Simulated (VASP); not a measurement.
**LaMg2 (mix): single point with PBEsol**

Crystal: LaMg2 (mix).

```
La Mg
1.0
     0.00000    4.40500    4.40500
     4.40500    0.00000    4.40500
     4.40500    4.40500    0.00000
La Mg
2 4
Direct
  0.75000 0.75000 0.75000
  0.50000 0.50000 0.50000
  0.12500 0.12500 0.12500
  0.62500 0.12500 0.12500
  0.12500 0.12500 0.62500
  0.12500 0.62500 0.12500
```

* Program: VASP 6.6.1
* Task: single point
* Functional: PBEsol
* Potentials or basis: VASP PAW PBE potentials, release 64 (La, Mg)
* Cutoff: 520 eV
* k mesh: 4 × 4 × 4
* Occupations: gaussian, width 0.1 eV
* Spin: no spin polarisation
* Dipole correction: no
* Further INCAR settings: ALGO = Normal; EDIFF = 1e-07; NBANDS = 24

```json
{"Pressure": "-1.5 GPa", "Band gap on the k mesh": "none (metal or under the smearing width)"}
```

Levels at points of the mesh, in eV from the Fermi level:
```tsv
k point	band 13	band 14	band 15	band 16	band 17	band 18
(0.00, 0.00, 0.00)	-0.86	-0.86	-0.86	-0.56	-0.56	-0.56
(0.50, 0.00, 0.00)	-0.96	-0.30	-0.30	0.06	0.63	0.63
(0.50, 0.50, 0.00)	-1.22	-1.22	0.39	0.39	0.63	0.63
```

Wall time 54 s on 1 thread of Intel(R) Xeon(R) 6975P-C (Granite Rapids), on a shared host, peak memory 0.33 GiB.

Caveat: the PAW data sets were made with another functional, which shifts forces and pressure a little. The run has no spin-orbit coupling, so splittings on La are missing.
